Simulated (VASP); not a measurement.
# GaN (P6_3mc) in VASP: notebook

The runs below take GaN through single point, with revPBE+D3(BJ), BLYP+D3(BJ), PBE.

Everything below comes from runs of VASP 6.6.1. Logs are shortened: lines on timing, memory, paths and dates and some standing lists are left out, and cuts for length are marked.

**What was measured.**

“Studying electronic properties in GaN without electrical contacts using γ-γ vs e−-γ Perturbed Angular Correlations”, 2019, pmc:6823545 quotes, for a bulk crystal of GaN: band gap 3.503 ± 0.005 eV (direct).

The results are compared with them further down.

### Step 1. The cell of the first run

Symmetry: P6_3mc, No. 186, hexagonal system. The conventional cell has a = 3.197 Å, b = 3.197 Å, c = 5.207 Å, α = 90.00°, β = 90.00°, γ = 120.00°. Ga (site symmetry 3m) has 4 N at 1.95 to 1.96 Å within 2.6 Å. Within 2.6 Å of N (site symmetry 3m) lie 4 Ga at 1.95 to 1.96 Å.

### Step 2. Single point, revPBE+D3(BJ) (11.52 Å³/atom)

INCAR

```
SYSTEM = GaN
PREC = Accurate
ENCUT = 600
EDIFF = 1E-6
ISMEAR = 0
SIGMA = 0.05
LREAL = .FALSE.
LASPH = .TRUE.
NELM = 120
ALGO = Normal
ISIF = 2
LWAVE = .FALSE.
LCHARG = .FALSE.
GGA = RE
IVDW = 12
NBANDS = 26
GGA_COMPAT = .FALSE.
```

KPOINTS

```
regular mesh
0
G
  8 8 6
  0 0 0
```

POSCAR

```
GaN
1.0
    3.1968957055      0.0000000001      0.0000000000
   -1.5984478528      2.7685928941      0.0000000000
    0.0000000000      0.0000000000      5.2073573834
Ga N
2 2
Direct
    0.3333333333      0.6666666667     -0.0008277438
    0.6666666667      0.3333333333      0.4991722562
    0.3333333333      0.6666666667      0.3758277438
    0.6666666667      0.3333333333      0.8758277438
```

Potentials or basis: VASP PAW PBE potentials, release 64 (Ga_d, N).

On the command line:

```bash
> cat potpaw_PBE.64/Ga_d/POTCAR potpaw_PBE.64/N/POTCAR > POTCAR
> mpirun -np 1 vasp_std > vasp.out
```

OUTCAR:

```text
SYSTEM = GaN
   PREC = Accurate
   ENCUT = 600
   EDIFF = 1E-6
   ISMEAR = 0
   LREAL = .FALSE.
   LASPH = .TRUE.
   NELM = 120
   ISIF = 2
   GGA = RE
   IVDW = 12
 IVDW          = 12

 ion  position               nearest neighbor table
   1  0.333  0.667  0.999-   4 1.95   4 1.95   4 1.95   3 1.96
   2  0.667  0.333  0.499-   3 1.95   3 1.95   3 1.95   4 1.96
   3  0.333  0.667  0.376-   2 1.95   2 1.95   2 1.95   1 1.96
   4  0.667  0.333  0.876-   1 1.95   1 1.95   1 1.95   2 1.96

  LATTYP: Found a hexagonal cell.
 ALAT       =     3.1968957055
 C/A-ratio  =     1.6288793452

  Lattice vectors:

 A1 = (   3.1968957055,   0.0000000001,   0.0000000000)
 A2 = (  -1.5984478528,   2.7685928941,   0.0000000000)
 A3 = (   0.0000000000,   0.0000000000,   5.2073573834)

Analysis of symmetry for initial positions (statically):
=====================================================================
 Subroutine PRICEL returns:
 Original cell was already a primitive cell.

 Routine SETGRP: Setting up the symmetry group for a
 hexagonal supercell.

 Subroutine GETGRP returns: Found 12 space group operations
 (whereof  6 operations were pure point group operations)
 out of a pool of 24 trial point group operations.

The static configuration has the point symmetry C_3v.
 The point group associated with its full space group is C_6v.

Analysis of symmetry for dynamics (positions and initial velocities):
=====================================================================
 Subroutine PRICEL returns:
 Original cell was already a primitive cell.

 Routine SETGRP: Setting up the symmetry group for a
 hexagonal supercell.

 Subroutine GETGRP returns: Found 12 space group operations
 (whereof  6 operations were pure point group operations)
 out of a pool of 24 trial point group operations.

The dynamic configuration has the point symmetry C_3v.
 The point group associated with its full space group is C_6v.

 Subroutine INISYM returns: Found 12 space group operations
 (whereof  6 operations are pure point group operations),
 and found     1 'primitive' translations

----------------------------------------------------------------------------------------

                                     Primitive cell

  volume of cell :      46.0898

  direct lattice vectors                    reciprocal lattice vectors
     3.196895705  0.000000000  0.000000000     0.312803448  0.180597155  0.000000000
    -1.598447853  2.768592894  0.000000000    -0.000000000  0.361194310  0.000000000
     0.000000000  0.000000000  5.207357383     0.000000000  0.000000000  0.192035984

  length of vectors
     3.196895705  3.196895705  5.207357383     0.361194310  0.361194310  0.192035984

  position of ions in fractional coordinates (direct lattice)
     0.333333333  0.666666667  0.999172256
     0.666666667  0.333333333  0.499172256
     0.333333333  0.666666667  0.375827744
     0.666666667  0.333333333  0.875827744

  ion indices of the primitive-cell ions
   primitive index   ion index
                 1           1
                 2           2
                 3           3
                 4           4

----------------------------------------------------------------------------------------

 KPOINTS: regular mesh

Automatic generation of k-mesh.
 Grid dimensions read from file:
 generate k-points for:    8    8    6

 Generating k-lattice:

  Cartesian coordinates                     Fractional coordinates (reciprocal lattice)
     0.039100431  0.022574644  0.000000000     0.125000000  0.000000000  0.000000000
    -0.000000000  0.045149289  0.000000000    -0.000000000  0.125000000  0.000000000
     0.000000000  0.000000000  0.032005997     0.000000000  0.000000000  0.166666667

  Length of vectors
     0.045149289  0.045149289  0.032005997

  Shift w.r.t. Gamma in fractional coordinates (k-lattice)
     0.000000000  0.000000000  0.000000000

 Subroutine IBZKPT returns following result:
 ===========================================

 Found     40 irreducible k-points:

 Following reciprocal coordinates:
            Coordinates               Weight
  0.000000  0.000000  0.000000      1.000000
  0.125000  0.000000  0.000000      6.000000
  0.250000  0.000000  0.000000      6.000000
  0.375000 -0.000000  0.000000      6.000000
  0.500000  0.000000  0.000000      3.000000
  0.125000  0.125000  0.000000      6.000000
[... 16 lines left out ...]
  0.250000  0.000000  0.333333     12.000000
  0.375000 -0.000000  0.333333     12.000000
 [... further k-points ...]
   k-points           NKPTS =     40   k-points in BZ     NKDIM =     40   number of bands    NBANDS=     26
   number of dos      NEDOS =    301   number of ions     NIONS =      4
   total plane-waves  NPLWV =  32928
   dimension x,y,z NGX =    28 NGY =   28 NGZ =   42
   dimension x,y,z NGXF=    56 NGYF=   56 NGZF=   84
   ions per type =               2   2
   NGX,Y,Z   is equivalent  to a cutoff of  14.56, 14.56, 13.41 a.u.
   NGXF,Y,Z  is equivalent  to a cutoff of  29.12, 29.12, 26.82 a.u.
 SYSTEM =  GaN
   PREC   = accura    normal or accurate (medium, high low for compatibility)
   ISTART =      0    job   : 0-new  1-cont  2-samecut
   ICHARG =      2    charge: 1-file 2-atom 10-const
   ISPIN  =      1    spin polarized calculation?
   LNONCOLLINEAR =      F non collinear calculations
   LSORBIT =      F    spin-orbit coupling
   LASPH  =      T    aspherical Exc in radial PAW
   ENCUT  =  600.0 eV  44.10 Ry    6.64 a.u.   6.38  6.38 10.40*2*pi/ulx,y,z
   NELM   =    120;   NELMIN=  2; NELMDL= -5     # of ELM steps
   EDIFF  = 0.1E-05   stopping-criterion for ELM
   LREAL  =      F    real-space projection
   EDIFFG = 0.1E-04   stopping-criterion for IOM
   NSW    =      0    number of steps for IOM
   IBRION =     -1    ionic relax: 0-MD 1-quasi-New 2-CG
   NFREE  =      0    steps in history (QN), initial steepest desc. (CG)
   ISIF   =      2    stress and relaxation
   ISYM   =      2    0-nonsym 1-usesym 2-fastsym
   POTIM  = 0.5000    time-step for ionic-motion
   TEBEG  =    0.0;   TEEND  =   0.0 temperature during run
   PSTRESS=    0.0 pullay stress
   NELECT =      36.0000    total number of electrons
   NUPDOWN=      -1.0000    fix difference up-down
   EMIN   =  10.00;   EMAX   =-10.00  energy-range for DOS
   EFERMI =   0.00;   METHOD = LEGACY
   ISMEAR =     0;   SIGMA  =   0.05  broadening in eV -4-tet -1-fermi 0-gaus
   EFERMI_NEDOS =   21; number of points for ismear=-14 and -15
   IALGO  =     38    algorithm
   IMIX   =      4    mixing-type and parameters
     AMIX     =   0.40;   BMIX     =  1.00
     AMIX_MAG =   1.60;   BMIX_MAG =  1.00
  volume/ion in A,a.u.               =      11.52        77.76
  Fermi-wavevector in a.u.,A,eV,Ry     =   1.507674  2.849090 30.927129  2.273080
  Thomas-Fermi vector in A             =   2.618229
   LORBIT       =      0    0 simple, 1 ext, 2 COOP (PROOUT), +10 PAW based schemes
   GGA     = RE    functional components
   LHFCALC =     F    Hartree Fock is set to
   AEXX    =    0.0000 exact exchange contribution
   IVDW    =    12    specifies the selected vdW correction
   LEPSILON=     F    determine dielectric tensor
   LRPA    =     F    only Hartree local field effects (RPA)
 non-spin polarized calculation
 Gauss-broadening in eV      SIGMA  =   0.05
  energy-cutoff  :      600.00
  volume of cell :       46.09
 maximum number of plane-waves:      1562
 NGX is ok and might be reduce to    28
   NGX = 13   NGY = 13   NGZ = 21

 number of electron      35.9999998 magnetization

 Free energy of the ion-electron system (eV)
  ---------------------------------------------------
  ext. energy  EPLUGINS =         0.00000000
  ---------------------------------------------------
  free energy    TOTEN  =       -22.91165518 eV

  energy without entropy =      -22.91165518  energy(sigma->0) =      -22.91165518

 E-fermi :   5.5587     XC(G=0): -11.4783

 val. band max:        5.3252828527   @ k =   0.0000   0.0000   0.0000
 cond. band min:       7.2198243533   @ k =   0.0000   0.0000   0.0000
 fundamental gap:      1.8945415006
 Fermi energy:         5.5587433152

 k-point     1 :       0.0000    0.0000    0.0000
  band No.  band energies     occupation
      1     -10.6108      2.00000
      2      -9.7223      2.00000
      3      -8.1119      2.00000
      4      -8.0969      2.00000
      5      -8.0969      2.00000
      6      -8.0373      2.00000
[... 18 lines left out ...]
     25      17.0148      0.00000
     26      17.0148      0.00000

 k-point     2 :       0.1250    0.0000    0.0000
  band No.  band energies     occupation
      1     -10.4653      2.00000
      2      -9.6858      2.00000
      3      -8.0955      2.00000
      4      -8.0762      2.00000
      5      -8.0472      2.00000
      6      -8.0177      2.00000
[... 18 lines left out ...]
     25      16.5739      0.00000
     26      17.3350      0.00000

 k-point     3 :       0.2500    0.0000    0.0000
  band No.  band energies     occupation
      1     -10.1246      2.00000
      2      -9.6161      2.00000
      3      -8.0579      2.00000
      4      -8.0395      2.00000
      5      -7.9753      2.00000
      6      -7.9382      2.00000
[... 18 lines left out ...]
     25      16.7678      0.00000
     26      18.0136      0.00000

 k-point     4 :       0.3750   -0.0000    0.0000
  band No.  band energies     occupation
      1      -9.8311      2.00000
      2      -9.5715      2.00000
      3      -8.0443      2.00000
      4      -8.0253      2.00000
      5      -7.9391      2.00000
      6      -7.8853      2.00000
[... 18 lines left out ...]
     25      17.2462      0.00000
     26      18.5431      0.00000
[... 496 lines left out ...]
      1     -10.2020      2.00000
      2      -9.7990      2.00000
      3      -8.0763      2.00000
      4      -8.0654      2.00000
      5      -8.0440      2.00000
      6      -8.0311      2.00000
[... 18 lines left out ...]
     25      16.0438      0.00000
     26      16.6155      0.00000

 k-point    23 :       0.2500    0.0000    0.3333
  band No.  band energies     occupation
      1      -9.9333      2.00000
      2      -9.6765      2.00000
      3      -8.0518      2.00000
      4      -8.0158      2.00000
      5      -8.0101      2.00000
      6      -7.9649      2.00000
[... 18 lines left out ...]
     25      16.4647      0.00000
     26      17.4330      0.00000

 k-point    24 :       0.3750   -0.0000    0.3333
  band No.  band energies     occupation
      1      -9.7204      2.00000
      2      -9.5913      2.00000
      3      -8.0545      2.00000
      4      -8.0000      2.00000
      5      -7.9843      2.00000
      6      -7.9055      2.00000
[... 18 lines left out ...]
     25      16.6621      0.00000
     26      18.1714      0.00000

 [... further k-points ...]

------------------------ aborting loop because EDIFF is reached ----------------------------------------

 Edisp (eV)   -1.94543

 E8    (eV) :    -1.3080

  FORCE on cell =-STRESS in cart. coord.  units (eV):
  Direction    XX          YY          ZZ          XY          YZ          ZX
  --------------------------------------------------------------------------------------
  -------------------------------------------------------------------------------------
  Total      -0.27689    -0.27689    -0.21768    -0.00000     0.00000     0.00000
  in kB      -9.62540    -9.62540    -7.56688    -0.00000     0.00000     0.00000
  external pressure =       -8.94 kB  Pullay stress =        0.00 kB

 VOLUME and BASIS-vectors are now :
 -----------------------------------------------------------------------------
  energy-cutoff  :      600.00
  volume of cell :       46.09
      direct lattice vectors                 reciprocal lattice vectors
     3.196895705  0.000000000  0.000000000     0.312803448  0.180597155  0.000000000
    -1.598447853  2.768592894  0.000000000    -0.000000000  0.361194310  0.000000000
     0.000000000  0.000000000  5.207357383     0.000000000  0.000000000  0.192035984

 POSITION                                       TOTAL-FORCE (eV/Angst)
 -----------------------------------------------------------------------------------
     -0.00000      1.84573      5.20305        -0.000000      0.000000      0.000814
      1.59845      0.92286      2.59937         0.000000      0.000000      0.000814
     -0.00000      1.84573      1.95707         0.000000     -0.000000     -0.000814
      1.59845      0.92286      4.56075         0.000000     -0.000000     -0.000814
 -----------------------------------------------------------------------------------
    total drift:                               -0.000000      0.000000     -0.000510

  FREE ENERGIE OF THE ION-ELECTRON SYSTEM (eV)
  ---------------------------------------------------
  free  energy   TOTEN  =       -24.8570844316 eV

  energy  without entropy=      -24.8570844316  energy(sigma->0) =      -24.85708443
```

It took 77 s on 1 thread of Intel Xeon 8481C, shared host; peak memory 0.21 GiB.

What came out:

| Property | Result |
| --- | --- |
| Free energy | -24.8571 eV |
| Pressure | -0.9 GPa |
| Band gap on the k mesh | 1.89 eV |
| Dispersion energy per atom | -0.486 eV |

Caveat: the PAW data sets were made with another functional, which shifts forces and pressure a little.

### Step 3. Single point, BLYP+D3(BJ) (11.66 Å³/atom)

This run uses another cell than the first one, of 11.66 Å³/atom.

INCAR

```
SYSTEM = GaN
PREC = Accurate ; ENCUT = 600
EDIFF = 1E-6 ; ISMEAR = 0
SIGMA = 0.05 ; LREAL = .False.
LASPH = .True. ; NELM = 120
ALGO = Normal ; ISIF = 2
LWAVE = .False. ; LCHARG = .True.
GGA = B5 ; ALDAX = 1.0
AGGAX = 1.0 ; AGGAC = 1.0
ALDAC = 0.0 ; IVDW = 12
VDW_S6 = 1.0 ; VDW_S8 = 2.6996
VDW_A1 = 0.4298 ; VDW_A2 = 4.2359
LELF = .True. ; LVHAR = .True.
NBANDS = 26 ; GGA_COMPAT = .False.
```

KPOINTS

```
Automatic mesh
0
Gamma
  8 8 6
  0 0 0
```

POSCAR

```
GaN
1.0
    3.2067931596      0.0000000001      0.0000000000
   -1.6033965799      2.7771643408      0.0000000000
    0.0000000000      0.0000000000      5.2351479318
Ga N
2 2
Direct
    0.3333333333      0.6666666667     -0.0005890889
    0.6666666667      0.3333333333      0.4994109111
    0.3333333333      0.6666666667      0.3755890889
    0.6666666667      0.3333333333      0.8755890889
```

Potentials or basis: VASP PAW PBE potentials, release 64 (Ga_d, N).

On the command line:

```bash
> cat potpaw_PBE.64/Ga_d/POTCAR potpaw_PBE.64/N/POTCAR > POTCAR
> mpirun -np 1 vasp_std > vasp.out
```

Run time: 86 s. Hardware: 1 thread of Intel Xeon (Emerald Rapids), shared host; peak memory 0.21 GiB.

Results (log left out):

```yaml
Free_energy: -24.1837 eV
Pressure: 0.3 GPa
Largest_force: 0.004 eV/Å
Band_gap_on_the_k_mesh: 1.84 eV
Dispersion_energy_per_atom: -0.548 eV
```

Forces in eV/Å, atoms in the order of the input:
```
Ga   0.000  0.000  0.004
Ga   0.000  0.000  0.004
N    0.000  0.000 -0.004
N    0.000  0.000 -0.004
```

Levels at points of the mesh, in eV from the valence-band top:
| k point | band 16 | band 17 | band 18 | band 19 | band 20 | band 21 |
| --- | --- | --- | --- | --- | --- | --- |
| (0.00, 0.00, 0.00) | -0.05 | 0.00 | 0.00 | 1.84 | 4.17 | 9.15 |
| (0.50, 0.00, 0.00) | -2.63 | -2.09 | -0.97 | 5.17 | 5.46 | 6.12 |
| (0.00, 0.00, 0.50) | -0.51 | -0.51 | -0.51 | 4.15 | 4.15 | 8.44 |
| (0.50, 0.00, 0.50) | -1.87 | -1.84 | -1.84 | 4.47 | 4.47 | 7.64 |

Caveat: the PAW data sets were made with another functional, which shifts forces and pressure a little.

### Step 4. Single point, PBE

This run uses another cell than the first one, of 11.31 Å³/atom.

INCAR

```
PREC = Accurate
ENCUT = 600
EDIFF = 1E-6
ISMEAR = 0
SIGMA = 0.05
LREAL = False
LASPH = True
NELM = 120
ALGO = Normal
ISIF = 2
LWAVE = False
LCHARG = True
GGA = PE
LELF = True
LVHAR = True
NBANDS = 26
GGA_COMPAT = False
```

KPOINTS

```
regular mesh
0
Gamma
  8 8 6
```

POSCAR

```
GaN
1.0
    3.1799990132      0.0000000000      0.0000000000
   -1.5899995067      2.7539599295      0.0000000000
    0.0000000000      0.0000000000      5.1659989486
Ga N
2 2
Direct
    0.3333333333      0.6666666667      0.0000000000
    0.6666666667      0.3333333333      0.5000000000
    0.3333333333      0.6666666667      0.3750000000
    0.6666666667      0.3333333333      0.8750000000
```

On the command line:

```bash
> cat potpaw_PBE.64/Ga_d/POTCAR potpaw_PBE.64/N/POTCAR > POTCAR
> mpirun -np 1 vasp_std > vasp.out
```

It took 38 s on 1 thread of Intel Xeon (Emerald Rapids), shared host; peak memory 0.2 GiB.

The run converged. Its results:

* Free energy: -24.2876 eV
* Pressure: 7.2 GPa
* Largest force: 0.135 eV/Å
* Band gap on the k mesh: 1.97 eV

Forces on the atoms (eV/Å):
```
Ga   0.000  0.000 -0.135
Ga   0.000  0.000 -0.135
N    0.000  0.000  0.135
N    0.000  0.000  0.135
```

Stress tensor (GPa, compression positive):
```
6.51 0.00 0.00
0.00 6.51 0.00
0.00 0.00 8.68
```

Levels at points of the mesh, in eV from the valence-band top:
```tsv
k point	band 15	band 16	band 17	band 18	band 19	band 20	band 21	band 22
(0.00, 0.00, 0.00)	-1.06	-0.06	0.00	0.00	1.97	4.30	9.26	9.92
(0.50, 0.00, 0.00)	-4.28	-2.78	-2.26	-0.99	5.08	5.61	6.08	8.67
(0.00, 0.00, 0.50)	-0.54	-0.54	-0.54	-0.54	4.29	4.29	8.54	8.54
(0.50, 0.00, 0.50)	-1.96	-1.96	-1.93	-1.93	4.43	4.43	7.84	7.84
```

Caveat: the cell stands under pressure.

### Step 5. Overview

```tsv
level	cell	gap on the mesh (eV)	pressure (GPa)
revPBE+D3(BJ)	a = 3.197, b = 3.197, c = 5.207 Å, angles 90.0, 90.0, 120.0°, 4 atoms, atomic positions A	1.89	-0.9
BLYP+D3(BJ)	a = 3.207, b = 3.207, c = 5.235 Å, angles 90.0, 90.0, 120.0°, 4 atoms, atomic positions B	1.84	0.3
PBE	a = 3.180, b = 3.180, c = 5.166 Å, angles 90.0, 90.0, 120.0°, 4 atoms, atomic positions C	1.97	7.2
```

Alike in all rows: task single point; potentials or basis VASP PAW PBE potentials, release 64 (Ga_d, N); no spin polarisation; k mesh 8 × 8 × 6; cutoff (eV) 600; smearing gaussian 0.05 eV.

Caveats: the PAW data sets were made with another functional, which shifts forces and pressure a little (at least some runs); the cell stands under pressure (at least some runs).

Absolute energies hang on the potentials; compare differences alone.

### Step 6. Against experiment

Step 2. A measured gap of GaN is 3.503 eV (direct; quoted in “Studying electronic properties in GaN without electrical contacts using γ-γ vs e−-γ Perturbed Angular Correlations”, 2019, pmc:6823545); the calculated 1.89 eV misses it by -1.61 eV. Spin-orbit coupling on Ga is left out. The value is that of revPBE+D3(BJ), without temperature or zero-point motion. Semilocal functionals fall short of measured gaps as a rule.

Step 3. A measured gap of GaN is 3.503 eV (direct; quoted in “Studying electronic properties in GaN without electrical contacts using γ-γ vs e−-γ Perturbed Angular Correlations”, 2019, pmc:6823545); the calculated 1.84 eV misses it by -1.66 eV. Spin-orbit coupling on Ga is left out. The value is that of BLYP+D3(BJ), without temperature or zero-point motion. Semilocal functionals fall short of measured gaps as a rule.
